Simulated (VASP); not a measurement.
# MnSi (P2_13) in VASP: a series of runs

Runs on MnSi. Level: PBE. Tasks: single point.

Everything below comes from runs of VASP 6.6.1. Logs are shortened: lines on timing, memory, paths and dates and some standing lists are left out, and cuts for length are marked.

### Step 1. The cell of the first run

The structure is cubic, space group P2_13 (No. 198). Conventional cell: a = 4.637 Å, b = 4.637 Å, c = 4.637 Å, α = 90.00°, β = 90.00°, γ = 90.00°. Within 3.1 Å of Mn (site symmetry 3) lie 7 Si at 2.35 to 2.58 Å and 6 Mn at 2.84 Å. Si (site symmetry 3) has 7 Mn at 2.35 to 2.58 Å and 6 Si at 2.87 Å within 3.1 Å.

### Step 2. Single point, PBE

Input file INCAR:

```
ALGO     = Normal         # electronic algorithm
EDIFF    = 1E-6           # SCF threshold, eV
ENCUT    = 520            # plane-wave cutoff, eV
GGA      = PE             # functional
ISIF     = 2              # what is computed and relaxed
ISMEAR   = -1             # smearing method
LASPH    = True           # aspherical terms in the spheres
LCHARG   = False          # write CHGCAR
LREAL    = False          # projectors in reciprocal space
LWAVE    = False          # write WAVECAR
NBANDS   = 44             # bands
NELM     = 80             # most SCF steps
PREC     = Accurate       # precision mode
SIGMA    = 0.05           # smearing width, eV
```

Input file KPOINTS:

```
k-points
0
Gamma
  9 9 9
```

Input file POSCAR:

```
MnSi
1.0
    4.6371991200      0.0000000000      0.0000000000
    0.0000000000      4.6371991200      0.0000000000
    0.0000000000      0.0000000000      4.6371991200
Mn Si
4 4
Direct
    0.1380000000      0.1380000000      0.1380000000
    0.3620000000      0.8620000000      0.6380000000
    0.6380000000      0.3620000000      0.8620000000
    0.8620000000      0.6380000000      0.3620000000
    0.8460000000      0.8460000000      0.8460000000
    0.6540000000      0.1540000000      0.3460000000
    0.3460000000      0.6540000000      0.1540000000
    0.1540000000      0.3460000000      0.6540000000
```

Potentials or basis: VASP PAW PBE potentials, release 64 (Mn_pv, Si).

The run is started by

```bash
> cat potpaw_PBE.64/Mn_pv/POTCAR potpaw_PBE.64/Si/POTCAR > POTCAR
> mpirun -np 1 vasp_std > vasp.out
```

OUTCAR:

```text
EDIFF = 1E-6
   ENCUT = 520
   GGA = PE
   ISIF = 2
   ISMEAR = -1
   LASPH = True
   LREAL = False
   NELM = 80
   PREC = Accurate

 ion  position               nearest neighbor table
   1  0.138  0.138  0.138-   5 2.35   6 2.44   7 2.44   8 2.44   7 2.58   8 2.58   6 2.58   3 2.84
                             4 2.84   2 2.84   2 2.84   4 2.84   3 2.84
   2  0.362  0.862  0.638-   6 2.35   5 2.44   7 2.44   8 2.44   7 2.58   8 2.58   5 2.58   1 2.84
                             1 2.84   3 2.84   3 2.84   4 2.84   4 2.84
   3  0.638  0.362  0.862-   7 2.35   6 2.44   5 2.44   8 2.44   8 2.58   6 2.58   5 2.58   1 2.84
                             4 2.84   2 2.84   2 2.84   4 2.84   1 2.84
   4  0.862  0.638  0.362-   8 2.35   6 2.44   7 2.44   5 2.44   6 2.58   5 2.58   7 2.58   1 2.84
                             3 2.84   2 2.84   1 2.84   2 2.84   3 2.84
   5  0.846  0.846  0.846-   1 2.35   2 2.44   3 2.44   4 2.44   3 2.58   4 2.58   2 2.58   6 2.87
                             6 2.87   8 2.87   7 2.87   8 2.87   7 2.87
   6  0.654  0.154  0.346-   2 2.35   1 2.44   3 2.44   4 2.44   3 2.58   4 2.58   1 2.58   5 2.87
                             5 2.87   8 2.87   7 2.87   7 2.87   8 2.87
   7  0.346  0.654  0.154-   3 2.35   2 2.44   1 2.44   4 2.44   4 2.58   2 2.58   1 2.58   8 2.87
                             8 2.87   5 2.87   6 2.87   6 2.87   5 2.87
   8  0.154  0.346  0.654-   4 2.35   2 2.44   3 2.44   1 2.44   2 2.58   1 2.58   3 2.58   7 2.87
                             7 2.87   5 2.87   5 2.87   6 2.87   6 2.87

  LATTYP: Found a simple cubic cell.
 ALAT       =     4.6371991200

  Lattice vectors:

 A1 = (   4.6371991200,   0.0000000000,   0.0000000000)
 A2 = (   0.0000000000,   4.6371991200,   0.0000000000)
 A3 = (   0.0000000000,   0.0000000000,   4.6371991200)

Analysis of symmetry for initial positions (statically):
=====================================================================
 Subroutine PRICEL returns:
 Original cell was already a primitive cell.

 Routine SETGRP: Setting up the symmetry group for a
 simple cubic supercell.

 Subroutine GETGRP returns: Found 12 space group operations
 (whereof  3 operations were pure point group operations)
 out of a pool of 48 trial point group operations.

The static configuration has the point symmetry C_3 .
 The point group associated with its full space group is T   .

Analysis of symmetry for dynamics (positions and initial velocities):
=====================================================================
 Subroutine PRICEL returns:
 Original cell was already a primitive cell.

 Routine SETGRP: Setting up the symmetry group for a
 simple cubic supercell.

 Subroutine GETGRP returns: Found 12 space group operations
[... 121 lines left out ...]
   NFREE  =      0    steps in history (QN), initial steepest desc. (CG)
   ISIF   =      2    stress and relaxation
   ISYM   =      2    0-nonsym 1-usesym 2-fastsym
   POTIM  = 0.5000    time-step for ionic-motion
   TEBEG  =    0.0;   TEEND  =   0.0 temperature during run
   PSTRESS=    0.0 pullay stress
   NELECT =      68.0000    total number of electrons
   NUPDOWN=      -1.0000    fix difference up-down
   EMIN   =  10.00;   EMAX   =-10.00  energy-range for DOS
   EFERMI =   0.00;   METHOD = LEGACY
   ISMEAR =    -1;   SIGMA  =   0.05  broadening in eV -4-tet -1-fermi 0-gaus
   EFERMI_NEDOS =   21; number of points for ismear=-14 and -15
   IALGO  =     38    algorithm
   IMIX   =      4    mixing-type and parameters
     AMIX     =   0.40;   BMIX     =  1.00
     AMIX_MAG =   1.60;   BMIX_MAG =  1.00
  volume/ion in A,a.u.               =      12.46        84.12
  Fermi-wavevector in a.u.,A,eV,Ry     =   1.440971  2.723041 28.251122  2.076399
  Thomas-Fermi vector in A             =   2.559656
   LORBIT       =      0    0 simple, 1 ext, 2 COOP (PROOUT), +10 PAW based schemes
   GGA     = PE    functional components
   LHFCALC =     F    Hartree Fock is set to
   AEXX    =    0.0000 exact exchange contribution
   IVDW    =     0    specifies the selected vdW correction
   LEPSILON=     F    determine dielectric tensor
   LRPA    =     F    only Hartree local field effects (RPA)
 non-spin polarized calculation
  energy-cutoff  :      520.00
  volume of cell :       99.72
 maximum number of plane-waves:      2721
 NGX is ok and might be reduce to    36
   NGX = 17   NGY = 17   NGZ = 17

 number of electron      67.9999939 magnetization

 Free energy of the ion-electron system (eV)
  ---------------------------------------------------
  ext. energy  EPLUGINS =         0.00000000
  ---------------------------------------------------
  free energy    TOTEN  =       -60.73551211 eV

  energy without entropy =      -60.64263445  energy(sigma->0) =      -60.68907328

 E-fermi :  10.0057     XC(G=0): -12.4365

 val. band max:       10.0050627810   @ k =   0.4444   0.4444   0.2222
 cond. band min:      10.0116048771   @ k =  -0.3333   0.4444   0.2222
 fundamental gap:      0.0065420961
 Fermi energy:        10.0056608108

 k-point     1 :       0.0000    0.0000    0.0000
  band No.  band energies     occupation
      1     -37.7548      2.00000
      2     -37.7548      2.00000
      3     -37.7548      2.00000
      4     -37.7216      2.00000
      5     -37.7216      2.00000
      6     -37.7216      2.00000
[... 1117 lines left out ...]
     43      13.3279      0.00000
     44      13.7741      0.00000

 [... further k-points ...]
[... 5 lines left out ...]
  --------------------------------------------------------------------------------------
  -------------------------------------------------------------------------------------
  Total      -10.5324107    -10.5324107    -10.5324107      0.0000000      0.0000000      0.0000000
  in kB     -169.2275768   -169.2275768   -169.2275768      0.0000000      0.0000000      0.0000000
  external PRESSURE =    -169.2275768 kB  Pullay stress =       0.0000000 kB

 VOLUME and BASIS-vectors are now :
 -----------------------------------------------------------------------------
  energy-cutoff  :      520.00
  volume of cell :       99.72
      direct lattice vectors                 reciprocal lattice vectors
     4.637199120  0.000000000  0.000000000     0.215647414  0.000000000  0.000000000
     0.000000000  4.637199120  0.000000000     0.000000000  0.215647414  0.000000000
     0.000000000  0.000000000  4.637199120     0.000000000  0.000000000  0.215647414

 POSITION                                       TOTAL-FORCE (eV/Angst)
 -----------------------------------------------------------------------------------
      0.63993      0.63993      0.63993        -0.211615     -0.211615     -0.211615
      1.67867      3.99727      2.95853         0.211615      0.211615     -0.211615
      2.95853      1.67867      3.99727        -0.211615      0.211615      0.211615
      3.99727      2.95853      1.67867         0.211615     -0.211615      0.211615
      3.92307      3.92307      3.92307        -0.056109     -0.056109     -0.056109
      3.03273      0.71413      1.60447         0.056109      0.056109     -0.056109
      1.60447      3.03273      0.71413        -0.056109      0.056109      0.056109
      0.71413      1.60447      3.03273         0.056109     -0.056109      0.056109
 -----------------------------------------------------------------------------------
    total drift:                               -0.000001     -0.000000      0.000000

  FREE ENERGIE OF THE ION-ELECTRON SYSTEM (eV)
  ---------------------------------------------------
  free  energy   TOTEN  =       -60.7355121147 eV

  energy  without entropy=      -60.6426344465  energy(sigma->0) =      -60.68907328
```

OSZICAR:

```text
N       E                     dE             d eps       ncg     rms          rms(c)
DAV:   1     0.783225037907E+03    0.78323E+03   -0.36464E+04  3968   0.181E+03
DAV:   2    -0.608206697012E+01   -0.78931E+03   -0.76262E+03  3960   0.527E+02
DAV:   3    -0.684406928052E+02   -0.62359E+02   -0.59919E+02  4628   0.152E+02
DAV:   4    -0.702905950027E+02   -0.18499E+01   -0.18252E+01  4984   0.255E+01
DAV:   5    -0.703251577504E+02   -0.34563E-01   -0.34513E-01  4812   0.391E+00    0.325E+01
DAV:   6    -0.755187697199E+02   -0.51936E+01   -0.22317E+02  4968   0.995E+01    0.368E+01
DAV:   7    -0.607750546049E+02    0.14744E+02   -0.10205E+02  4512   0.662E+01    0.822E+00
DAV:   8    -0.608355450174E+02   -0.60490E-01   -0.41279E+00  4296   0.842E+00    0.308E+00
DAV:   9    -0.607476845762E+02    0.87860E-01   -0.27845E-01  4784   0.348E+00    0.138E+00
DAV:  10    -0.607360344337E+02    0.11650E-01   -0.31828E-02  4960   0.937E-01    0.372E-01
DAV:  11    -0.607356070080E+02    0.42743E-03   -0.15712E-03  4612   0.251E-01    0.194E-01
DAV:  12    -0.607355137445E+02    0.93264E-04   -0.31941E-04  4656   0.762E-02    0.671E-02
DAV:  13    -0.607355117816E+02    0.19628E-05   -0.23365E-05  4128   0.248E-02    0.276E-02
DAV:  14    -0.607355121147E+02   -0.33304E-06   -0.78191E-06  3912   0.141E-02
   1 F= -.60735512E+02 E0= -.60689073E+02  d E =-.928777E-01
```

Run time: 74 s. Hardware: 1 thread of Intel Xeon 6975P-C (Granite Rapids), shared host; peak memory 0.29 GiB.

What came out:

```
Free energy            : -60.7355 eV
Pressure               : -16.9 GPa
Largest force          : 0.367 eV/Å
Band gap on the k mesh : zero (bands 34 and 35 overlap by 0.44 eV)
```

Forces on the atoms (eV/Å):
```
Mn  -0.212 -0.212 -0.212
Mn   0.212  0.212 -0.212
Mn  -0.212  0.212  0.212
Mn   0.212 -0.212  0.212
Si  -0.056 -0.056 -0.056
Si   0.056  0.056 -0.056
Si  -0.056  0.056  0.056
Si   0.056 -0.056  0.056
```

Levels at points of the mesh, in eV from the Fermi level:
```tsv
k point	band 32	band 33	band 34	band 35	band 36	band 37
(0.00, 0.00, 0.00)	0.17	0.17	0.17	0.31	0.31	1.09
```

Caveat: the cell stands under tension; the run has no spin polarisation. Spin polarisation is off, so any magnetic state and its effect on volume and gap are missing.

(Continued in part 2 of 2.)
